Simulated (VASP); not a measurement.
# TlBi2 (P6/mmm) in VASP: a series of runs, part 3 of 3

VASP 6.6.1. Earlier steps stand in the parts before.

### 4 Single point, PBEsol (33.61 Å³/atom)

This run uses another cell than the first one, of 33.61 Å³/atom.

Contents of INCAR:

```
SYSTEM = TlBi2
  ALGO = Fast
  EDIFF = 1E-7
  ENCUT = 520
  GGA = PS
  ISIF = 2
  ISMEAR = 0
  LASPH = .True.
  LCHARG = .True.
  LELF = .True.
  LREAL = .False.
  LVHAR = .True.
  LWAVE = .False.
  NBANDS = 28
  NELM = 100
  PREC = Accurate
  SIGMA = 0.1
```

Contents of KPOINTS:

```
k-points
0
Gamma
  12 12 12
  0 0 0
```

Contents of POSCAR:

```
TlBi2
1.0
    5.8079877073      0.0000000000      0.0000000000
   -2.9039938537      5.0298648994      0.0000000000
    0.0000000000      0.0000000000      3.4517354292
Tl Bi
1 2
Direct
    0.0000000000      0.0000000000      0.0000000000
    0.6666666667      0.3333333333      0.5000000000
    0.3333333333      0.6666666667      0.5000000000
```

Potentials or basis: VASP PAW PBE potentials, release 64 (Tl_d, Bi_d).

Command:

```sh
$ cat potpaw_PBE.64/Tl_d/POTCAR potpaw_PBE.64/Bi_d/POTCAR > POTCAR
$ mpirun -np 1 vasp_std > vasp.out
```

OUTCAR:

```text
SYSTEM = TlBi2
   EDIFF = 1E-7
   ENCUT = 520
   GGA = PS
   ISIF = 2
   ISMEAR = 0
   LASPH = .True.
   LREAL = .False.
   NELM = 100
   PREC = Accurate

 ion  position               nearest neighbor table
   1  0.000  0.000  0.000-   2 3.77   3 3.77   2 3.77   3 3.77   2 3.77   2 3.77   3 3.77   3 3.77
                             2 3.77   2 3.77   3 3.77   3 3.77
   2  0.667  0.333  0.500-   3 3.35   3 3.35   3 3.35   1 3.77   1 3.77   1 3.77   1 3.77   1 3.77
                             1 3.77
   3  0.333  0.667  0.500-   2 3.35   2 3.35   2 3.35   1 3.77   1 3.77   1 3.77   1 3.77   1 3.77
                             1 3.77

  LATTYP: Found a hexagonal cell.
 ALAT       =     5.8079877073
 C/A-ratio  =     0.5943083221

  Lattice vectors:

 A1 = (   5.8079877073,   0.0000000000,   0.0000000000)
 A2 = (  -2.9039938537,   5.0298648994,   0.0000000000)
 A3 = (   0.0000000000,   0.0000000000,   3.4517354292)

Analysis of symmetry for initial positions (statically):
=====================================================================
 Subroutine PRICEL returns:
 Original cell was already a primitive cell.

 Routine SETGRP: Setting up the symmetry group for a
[... 171 lines left out ...]

 E-fermi :   6.1976     XC(G=0):  -9.8920

 val. band max:        6.1759750865   @ k =   0.2500   0.0833   0.1667
 cond. band min:       6.1997870555   @ k =   0.2500   0.1667   0.4167
 fundamental gap:      0.0238119689
 Fermi energy:         6.1975806751

 k-point     1 :       0.0000    0.0000    0.0000
  band No.  band energies     occupation
      1     -16.6850      2.00000
      2     -16.6210      2.00000
      3     -16.6210      2.00000
      4     -16.6002      2.00000
      5     -16.5566      2.00000
      6     -16.5566      2.00000
[... 733 lines left out ...]
     27      12.4610      0.00000
     28      14.0548      0.00000

 [... further k-points ...]

------------------------ aborting loop because EDIFF is reached ----------------------------------------

  FORCE on cell =-STRESS in cart. coord.  units (eV):
  Direction    XX          YY          ZZ          XY          YZ          ZX
  --------------------------------------------------------------------------------------
  -------------------------------------------------------------------------------------
  Total       -2.3427317     -2.3427317     -2.2692152      0.0000000      0.0000000      0.0000000
  in kB      -37.2231930    -37.2231930    -36.0551046      0.0000000      0.0000000      0.0000000
  external PRESSURE =     -36.8338302 kB  Pullay stress =       0.0000000 kB

 VOLUME and BASIS-vectors are now :
 -----------------------------------------------------------------------------
  energy-cutoff  :      520.00
  volume of cell :      100.84
      direct lattice vectors                 reciprocal lattice vectors
     5.807987707  0.000000000  0.000000000     0.172176673  0.099406248  0.000000000
    -2.903993854  5.029864899  0.000000000     0.000000000  0.198812497  0.000000000
     0.000000000  0.000000000  3.451735429     0.000000000  0.000000000  0.289709342

 POSITION                                       TOTAL-FORCE (eV/Angst)
 -----------------------------------------------------------------------------------
      0.00000      0.00000      0.00000        -0.000000      0.000000      0.000000
      2.90399      1.67662      1.72587        -0.000000      0.000000      0.000000
     -0.00000      3.35324      1.72587         0.000000     -0.000000      0.000000
 -----------------------------------------------------------------------------------
    total drift:                               -0.000000      0.000000     -0.000000

  FREE ENERGIE OF THE ION-ELECTRON SYSTEM (eV)
  ---------------------------------------------------
  free  energy   TOTEN  =       -11.2031636500 eV

  energy  without entropy=      -11.1909384998  energy(sigma->0) =      -11.19705107
```

OSZICAR:

```text
N       E                     dE             d eps       ncg     rms          rms(c)
DAV:   1     0.418399952039E+03    0.41840E+03   -0.22208E+04  7456   0.170E+03
DAV:   2     0.252340460183E+02   -0.39317E+03   -0.38564E+03  7504   0.463E+02
DAV:   3    -0.986867868463E+01   -0.35103E+02   -0.34494E+02  8628   0.151E+02
DAV:   4    -0.111779098703E+02   -0.13092E+01   -0.13039E+01  8424   0.295E+01
DAV:   5    -0.112416053007E+02   -0.63695E-01   -0.63689E-01 10404   0.623E+00    0.176E+00
RMM:   6    -0.112090047814E+02    0.32601E-01   -0.64956E-02  7884   0.192E+00    0.124E+00
RMM:   7    -0.112030974334E+02    0.59073E-02   -0.35834E-02  7992   0.142E+00    0.494E-01
RMM:   8    -0.112030802405E+02    0.17193E-04   -0.53379E-03  9201   0.601E-01    0.330E-02
RMM:   9    -0.112031545339E+02   -0.74293E-04   -0.99675E-04 11319   0.217E-01    0.223E-02
RMM:  10    -0.112031595313E+02   -0.49973E-05   -0.14353E-04 10438   0.121E-01    0.672E-03
RMM:  11    -0.112031645815E+02   -0.50503E-05   -0.65116E-05 12308   0.520E-02    0.550E-03
RMM:  12    -0.112031637165E+02    0.86502E-06   -0.59344E-06 10390   0.173E-02    0.143E-03
RMM:  13    -0.112031636801E+02    0.36462E-07   -0.16813E-06  9644   0.806E-03    0.517E-04
RMM:  14    -0.112031636500E+02    0.30087E-07   -0.22894E-07  4753   0.396E-03
   1 F= -.11203164E+02 E0= -.11197051E+02  d E =-.122252E-01
```

stdout:

```text
POSCAR found type information on POSCAR TlBi
 POSCAR found :  2 types and       3 ions
 scaLAPACK will be used
 -----------------------------------------------------------------------------
|                                                                             |
|                                                                             |
|     You enforced a specific xc type in the INCAR file but a different       |
|     I HOPE YOU KNOW WHAT YOU ARE DOING!                                     |
|                                                                             |
 -----------------------------------------------------------------------------

 LDA part: xc-table for (Slater+PW92), standard interpolation
 POSCAR, INCAR and KPOINTS ok, starting setup
 FFT: planning ... GRIDC
 FFT: planning ... GRID_SOFT
 FFT: planning ... GRID
 WAVECAR not read
 entering main loop
```

Wall time 3.5 min (1 thread of AMD EPYC 9R45 (Zen 5), shared host); peak memory 0.45 GiB.

Results:

| Quantity | Value |
| --- | --- |
| Free energy | -11.2032 eV |
| Pressure | -3.7 GPa |
| Band gap on the k mesh | zero (an odd number of electrons rules out a gap without spin polarisation) |

Caveat: the cell stands under tension; the PAW data sets were made with another functional, which shifts forces and pressure a little; spin-orbit coupling is left out, which moves the levels of the heavy elements.

### 5 The runs side by side

| cell | further INCAR settings | gap on the mesh (eV) | pressure (GPa) |
| --- | --- | --- | --- |
| a = 5.682, b = 5.682, c = 3.377 Å, angles 90.0, 90.0, 120.0°, 3 atoms | ALGO = Fast; EDIFF = 1e-06; NBANDS = 28 | none | -1.4 |
| a = 5.737, b = 5.737, c = 3.409 Å, angles 90.0, 90.0, 120.0°, 3 atoms | ALGO = Fast; EDIFF = 1e-06; NBANDS = 28 | none | -2.5 |
| a = 5.808, b = 5.808, c = 3.452 Å, angles 90.0, 90.0, 120.0°, 3 atoms | ALGO = Fast; EDIFF = 1e-07; NBANDS = 28 | none | -3.7 |

Alike in all rows: task single point; level PBEsol; potentials or basis VASP PAW PBE potentials, release 64 (Tl_d, Bi_d); no spin polarisation; k mesh 12 × 12 × 12; cutoff (eV) 520; smearing gaussian 0.1 eV.

Caveats: the PAW data sets were made with another functional, which shifts forces and pressure a little; spin-orbit coupling is left out, which moves the levels of the heavy elements; the cell stands under tension (at least some runs).

Total energies depend on the potentials used, so only differences within one code and one set of settings carry meaning.
